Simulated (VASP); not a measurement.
# BPO4 (I-4) in VASP: single point with PBE

Aim: the single point of BPO4 with PBE.

All numbers are computed with VASP 6.6.1; they aren't measurements. Logs are shortened: lines on timing, memory, paths and dates and some standing lists are left out, and cuts for length are marked.

### Step 1. The structure

It takes space group I-4 (No. 82, tetragonal). Conventional cell: a = 4.332 Å, b = 4.332 Å, c = 6.640 Å, α = 90.00°, β = 90.00°, γ = 90.00°. Around B (site symmetry -4) lie 4 O at 1.44 Å. P (site symmetry -4) is surrounded by 4 O at 1.54 Å. Around O (site symmetry 1) lie 1 B at 1.44 Å and 1 P at 1.54 Å.

### Step 2. Single point, PBE

INCAR reads:

```
SYSTEM = BPO4
PREC = Accurate
ENCUT = 520
EDIFF = 1E-6
ISMEAR = 0
SIGMA = 0.1
LREAL = .FALSE.
LASPH = .TRUE.
NELM = 100
ALGO = Normal
ISIF = 2
LWAVE = .FALSE.
LCHARG = .FALSE.
GGA = PE
NBANDS = 25
```

KPOINTS reads:

```
Automatic mesh
0
G
  6 6 6
  0 0 0
```

POSCAR reads:

```
BPO4
1.0
   -2.1660000000      2.1660000000      3.3200000000
    2.1660000000     -2.1660000000      3.3200000000
    2.1660000000      2.1660000000     -3.3200000000
B P O
1 1 4
Direct
    0.7500000000      0.2500000000      0.5000000000
    0.0000000000      0.0000000000      0.0000000000
    0.3910000000      0.2690000000      0.3980000000
    0.7310000000      0.1290000000      0.1220000000
    0.8710000000      0.9930000000      0.6020000000
    0.0070000000      0.6090000000      0.8780000000
```

Potentials or basis: VASP PAW PBE potentials, release 64 (B, P, O).

The run is started by

```
cat potpaw_PBE.64/B/POTCAR potpaw_PBE.64/P/POTCAR potpaw_PBE.64/O/POTCAR > POTCAR
mpirun -np 1 vasp_std > vasp.out
```

OUTCAR:

```text
SYSTEM = BPO4
   PREC = Accurate
   ENCUT = 520
   EDIFF = 1E-6
   ISMEAR = 0
   LREAL = .FALSE.
   LASPH = .TRUE.
   NELM = 100
   ISIF = 2
   GGA = PE

 ion  position               nearest neighbor table
   1  0.750  0.250  0.500-   5 1.44   4 1.44   6 1.44   3 1.44
   2  0.000  0.000  0.000-   4 1.54   6 1.54   3 1.54   5 1.54
   3  0.391  0.269  0.398-   1 1.44   2 1.54
   4  0.731  0.129  0.122-   1 1.44   2 1.54
   5  0.871  0.993  0.602-   1 1.44   2 1.54
   6  0.007  0.609  0.878-   1 1.44   2 1.54

  LATTYP: Found a body centered tetragonal cell.
 ALAT       =     4.3320000000
 C/A-ratio  =     1.5327793167

  Lattice vectors:

 A1 = (  -2.1660000000,   2.1660000000,   3.3200000000)
 A2 = (   2.1660000000,  -2.1660000000,   3.3200000000)
 A3 = (   2.1660000000,   2.1660000000,  -3.3200000000)

Analysis of symmetry for initial positions (statically):
=====================================================================
 Subroutine PRICEL returns:
 Original cell was already a primitive cell.

 Routine SETGRP: Setting up the symmetry group for a
 body centered tetragonal supercell.

 Subroutine GETGRP returns: Found  4 space group operations
 (whereof  4 operations were pure point group operations)
 out of a pool of 16 trial point group operations.

The static configuration has the point symmetry S_4 .

Analysis of symmetry for dynamics (positions and initial velocities):
=====================================================================
 Subroutine PRICEL returns:
 Original cell was already a primitive cell.

 Routine SETGRP: Setting up the symmetry group for a
 body centered tetragonal supercell.

 Subroutine GETGRP returns: Found  4 space group operations
 (whereof  4 operations were pure point group operations)
 out of a pool of 16 trial point group operations.

The dynamic configuration has the point symmetry S_4 .

 Subroutine INISYM returns: Found  4 space group operations
 (whereof  4 operations are pure point group operations),
 and found     1 'primitive' translations

----------------------------------------------------------------------------------------

                                     Primitive cell

  volume of cell :      62.3039

  direct lattice vectors                    reciprocal lattice vectors
    -2.166000000  2.166000000  3.320000000     0.000000000  0.230840259  0.150602410
     2.166000000 -2.166000000  3.320000000     0.230840259  0.000000000  0.150602410
     2.166000000  2.166000000 -3.320000000     0.230840259  0.230840259  0.000000000

  length of vectors
     4.517246064  4.517246064  4.517246064     0.275623495  0.275623495  0.326457424

  position of ions in fractional coordinates (direct lattice)
     0.750000000  0.250000000  0.500000000
     0.000000000  0.000000000  0.000000000
     0.391000000  0.269000000  0.398000000
     0.731000000  0.129000000  0.122000000
     0.871000000  0.993000000  0.602000000
     0.007000000  0.609000000  0.878000000

  ion indices of the primitive-cell ions
   primitive index   ion index
                 1           1
                 2           2
                 3           3
                 4           4
                 5           5
                 6           6

----------------------------------------------------------------------------------------

 KPOINTS: Automatic mesh

Automatic generation of k-mesh.
 Grid dimensions read from file:
 generate k-points for:    6    6    6

 Generating k-lattice:

  Cartesian coordinates                     Fractional coordinates (reciprocal lattice)
     0.000000000  0.038473376  0.025100402     0.166666667 -0.000000000  0.000000000
     0.038473376  0.000000000  0.025100402    -0.000000000  0.166666667  0.000000000
     0.038473376  0.038473376  0.000000000     0.000000000  0.000000000  0.166666667

  Length of vectors
     0.045937249  0.045937249  0.054409571

  Shift w.r.t. Gamma in fractional coordinates (k-lattice)
     0.000000000  0.000000000  0.000000000

 Subroutine IBZKPT returns following result:
 ===========================================

 Found     36 irreducible k-points:

 Following reciprocal coordinates:
            Coordinates               Weight
  0.000000  0.000000  0.000000      1.000000
  0.166667 -0.000000  0.000000      8.000000
  0.333333 -0.000000  0.000000      8.000000
  0.500000  0.000000  0.000000      4.000000
  0.166667  0.166667  0.000000      8.000000
  0.333333  0.166667  0.000000      8.000000
[... 16 lines left out ...]
 -0.333333  0.333333 -0.166667      4.000000
 -0.166667  0.333333  0.166667      8.000000
 [... further k-points ...]
   k-points           NKPTS =     36   k-points in BZ     NKDIM =     36   number of bands    NBANDS=     25
   number of dos      NEDOS =    301   number of ions     NIONS =      6
   total plane-waves  NPLWV =  46656
   dimension x,y,z NGX =    36 NGY =   36 NGZ =   36
   dimension x,y,z NGXF=    72 NGYF=   72 NGZF=   72
   ions per type =               1   1   4
   NGX,Y,Z   is equivalent  to a cutoff of  13.25, 13.25, 13.25 a.u.
   NGXF,Y,Z  is equivalent  to a cutoff of  26.50, 26.50, 26.50 a.u.
 SYSTEM =  BPO4
   PREC   = accura    normal or accurate (medium, high low for compatibility)
   ISTART =      0    job   : 0-new  1-cont  2-samecut
   ICHARG =      2    charge: 1-file 2-atom 10-const
   ISPIN  =      1    spin polarized calculation?
   LNONCOLLINEAR =      F non collinear calculations
   LSORBIT =      F    spin-orbit coupling
   LASPH  =      T    aspherical Exc in radial PAW
   ENCUT  =  520.0 eV  38.22 Ry    6.18 a.u.   8.40  8.40  8.40*2*pi/ulx,y,z
   NELM   =    100;   NELMIN=  2; NELMDL= -5     # of ELM steps
   EDIFF  = 0.1E-05   stopping-criterion for ELM
   LREAL  =      F    real-space projection
   EDIFFG = 0.1E-04   stopping-criterion for IOM
   NSW    =      0    number of steps for IOM
   IBRION =     -1    ionic relax: 0-MD 1-quasi-New 2-CG
   NFREE  =      0    steps in history (QN), initial steepest desc. (CG)
   ISIF   =      2    stress and relaxation
   ISYM   =      2    0-nonsym 1-usesym 2-fastsym
   POTIM  = 0.5000    time-step for ionic-motion
   TEBEG  =    0.0;   TEEND  =   0.0 temperature during run
   PSTRESS=    0.0 pullay stress
   NELECT =      32.0000    total number of electrons
   NUPDOWN=      -1.0000    fix difference up-down
   EMIN   =  10.00;   EMAX   =-10.00  energy-range for DOS
   EFERMI =   0.00;   METHOD = LEGACY
   ISMEAR =     0;   SIGMA  =   0.10  broadening in eV -4-tet -1-fermi 0-gaus
   EFERMI_NEDOS =   21; number of points for ismear=-14 and -15
   IALGO  =     38    algorithm
   IMIX   =      4    mixing-type and parameters
     AMIX     =   0.40;   BMIX     =  1.00
     AMIX_MAG =   1.60;   BMIX_MAG =  1.00
  volume/ion in A,a.u.               =      10.38        70.07
  Fermi-wavevector in a.u.,A,eV,Ry     =   1.311052  2.477529 23.386465  1.718857
  Thomas-Fermi vector in A             =   2.441540
   LORBIT       =      0    0 simple, 1 ext, 2 COOP (PROOUT), +10 PAW based schemes
   GGA     = PE    functional components
   LHFCALC =     F    Hartree Fock is set to
   AEXX    =    0.0000 exact exchange contribution
   IVDW    =     0    specifies the selected vdW correction
   LEPSILON=     F    determine dielectric tensor
   LRPA    =     F    only Hartree local field effects (RPA)
 non-spin polarized calculation
 Gauss-broadening in eV      SIGMA  =   0.10
  energy-cutoff  :      520.00
  volume of cell :       62.30
 maximum number of plane-waves:      1694
 NGX is ok and might be reduce to    36
   NGX = 17   NGY = 17   NGZ = 17

 number of electron      31.9999993 magnetization

 Free energy of the ion-electron system (eV)
  ---------------------------------------------------
  ext. energy  EPLUGINS =         0.00000000
  ---------------------------------------------------
  free energy    TOTEN  =       -45.61270751 eV

  energy without entropy =      -45.61270751  energy(sigma->0) =      -45.61270751

 E-fermi :   1.3599     XC(G=0):  -9.7578

 val. band max:        0.8676822870   @ k =   0.5000   0.5000   0.5000
 cond. band min:       8.3387002323   @ k =   0.0000   0.0000   0.0000
 fundamental gap:      7.4710179453
 Fermi energy:         1.3599162297

 k-point     1 :       0.0000    0.0000    0.0000
  band No.  band energies     occupation
      1     -20.4071      2.00000
      2     -17.0201      2.00000
      3     -17.0201      2.00000
      4     -16.8240      2.00000
      5     -10.1552      2.00000
      6      -6.3272      2.00000
[... 17 lines left out ...]
     24      15.7618      0.00000
     25      16.1943      0.00000

 k-point     2 :       0.1667   -0.0000    0.0000
  band No.  band energies     occupation
      1     -20.2837      2.00000
      2     -17.2324      2.00000
      3     -17.0382      2.00000
      4     -16.8865      2.00000
      5      -9.8737      2.00000
      6      -6.3415      2.00000
[... 17 lines left out ...]
     24      15.7750      0.00000
     25      16.5107      0.00000

 k-point     3 :       0.3333   -0.0000    0.0000
  band No.  band energies     occupation
      1     -19.9717      2.00000
      2     -17.7750      2.00000
      3     -17.0653      2.00000
      4     -16.9426      2.00000
      5      -9.2967      2.00000
      6      -6.4081      2.00000
[... 552 lines left out ...]
 k-point    23 :      -0.3333    0.3333   -0.1667
  band No.  band energies     occupation
      1     -19.6814      2.00000
      2     -18.1468      2.00000
      3     -17.1273      2.00000
      4     -16.9948      2.00000
      5      -8.7536      2.00000
      6      -6.9544      2.00000
[... 17 lines left out ...]
     24      14.9880      0.00000
     25      16.4260      0.00000

 k-point    24 :      -0.1667    0.3333    0.1667
  band No.  band energies     occupation
      1     -19.7597      2.00000
      2     -18.0631      2.00000
      3     -17.1067      2.00000
      4     -16.9788      2.00000
      5      -8.9067      2.00000
      6      -6.5684      2.00000
[... 17 lines left out ...]
     24      15.3522      0.00000
     25      16.5431      0.00000

 [... further k-points ...]

------------------------ aborting loop because EDIFF is reached ----------------------------------------

  FORCE on cell =-STRESS in cart. coord.  units (eV):
  Direction    XX          YY          ZZ          XY          YZ          ZX
  --------------------------------------------------------------------------------------
  -------------------------------------------------------------------------------------
  Total        3.0747157      3.0747157      2.7980773     -0.0000000      0.0000000      0.0000000
  in kB       79.0679660     79.0679660     71.9540621     -0.0000000      0.0000000      0.0000000
  external PRESSURE =      76.6966647 kB  Pullay stress =       0.0000000 kB

 VOLUME and BASIS-vectors are now :
 -----------------------------------------------------------------------------
  energy-cutoff  :      520.00
  volume of cell :       62.30
      direct lattice vectors                 reciprocal lattice vectors
    -2.166000000  2.166000000  3.320000000     0.000000000  0.230840259  0.150602410
     2.166000000 -2.166000000  3.320000000     0.230840259  0.000000000  0.150602410
     2.166000000  2.166000000 -3.320000000     0.230840259  0.230840259  0.000000000

 POSITION                                       TOTAL-FORCE (eV/Angst)
 -----------------------------------------------------------------------------------
      0.00000      2.16600      1.66000        -0.000000      0.000000      0.000000
      0.00000      0.00000      0.00000        -0.000000      0.000000      0.000000
      0.59782      1.12632      0.86984         0.429701     -0.899000     -1.018451
     -1.03968      1.56818      2.45016        -0.899000     -0.429701      1.018451
      1.56818      1.03968      4.18984        -0.429701      0.899000     -1.018451
      3.20568      0.59782     -0.86984         0.899000      0.429701      1.018451
 -----------------------------------------------------------------------------------
    total drift:                               -0.000001     -0.000000     -0.000001

  FREE ENERGIE OF THE ION-ELECTRON SYSTEM (eV)
  ---------------------------------------------------
  free  energy   TOTEN  =       -45.6127075081 eV

  energy  without entropy=      -45.6127075081  energy(sigma->0) =      -45.61270751
```

Run time: 51 s. Hardware: 1 thread of Intel Xeon Platinum 8375C at 2.90GHz (Ice Lake), shared host; peak memory 0.21 GiB.

Results:

| Quantity | Value |
| --- | --- |
| Free energy | -45.6127 eV |
| Pressure | 7.7 GPa |
| Largest force | 1.425 eV/Å |
| Band gap on the k mesh | 7.47 eV, indirect (least direct gap 7.68 eV) |

Forces in eV/Å, atoms in the order of the input:
```
B    0.000  0.000  0.000
P    0.000  0.000  0.000
O    0.430 -0.899 -1.018
O   -0.899 -0.430  1.018
O   -0.430  0.899 -1.018
O    0.899  0.430  1.018
```

Stress tensor (GPa, compression positive):
```
7.91 0.00 0.00
0.00 7.91 0.00
0.00 0.00 7.20
```

Caveat: forces of over 1 eV/Å show positions far from the minimum, so gaps and moduli don't describe the material at rest.
